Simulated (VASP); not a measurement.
**Sc3Hg: single point with PBEsol+D3(BJ)**

Crystal: Sc3Hg.

```
Sc Hg
1.0
     4.46465    0.00000    0.00000
     0.00000    4.46465    0.00000
     0.00000    0.00000    4.46465
Sc Hg
3 1
Direct
  0.00000 0.50000 0.50000
  0.50000 0.00000 0.50000
  0.50000 0.50000 0.00000
  0.00000 0.00000 0.00000
```

| Property | Result |
| --- | --- |
| Program | VASP 6.6.1 |
| Task | single point |
| Functional | PBEsol |
| Dispersion | D3(BJ) |
| Potentials or basis | VASP PAW PBE potentials, release 64 (Sc_sv, Hg) |
| Cutoff | 520 eV |
| k mesh | 5 × 5 × 5 |
| Occupations | fermi-dirac, width 0.1 eV |
| Spin | no spin polarisation |

| Quantity | Value |
| --- | --- |
| Pressure | -5.7 GPa |
| Band gap on the k mesh | zero (an odd number of electrons rules out a gap without spin polarisation) |
| Dispersion energy per atom | -0.442 eV |

Levels at points of the mesh, in eV from the Fermi level:
| k point | band 18 | band 19 | band 20 | band 21 | band 22 | band 23 | band 24 | band 25 | band 26 | band 27 |
| --- | --- | --- | --- | --- | --- | --- | --- | --- | --- | --- |
| (0.00, 0.00, 0.00) | -7.08 | -2.55 | -0.10 | -0.10 | -0.10 | -0.07 | -0.07 | 1.28 | 1.28 | 1.28 |

Wall time 61 s on 1 thread of AMD EPYC 7R13, on a shared host, peak memory 0.19 GiB.

Caveat: the cell stands under tension; the PAW data sets were made with another functional, which shifts forces and pressure a little; spin-orbit coupling is left out, which moves the levels of the heavy elements.
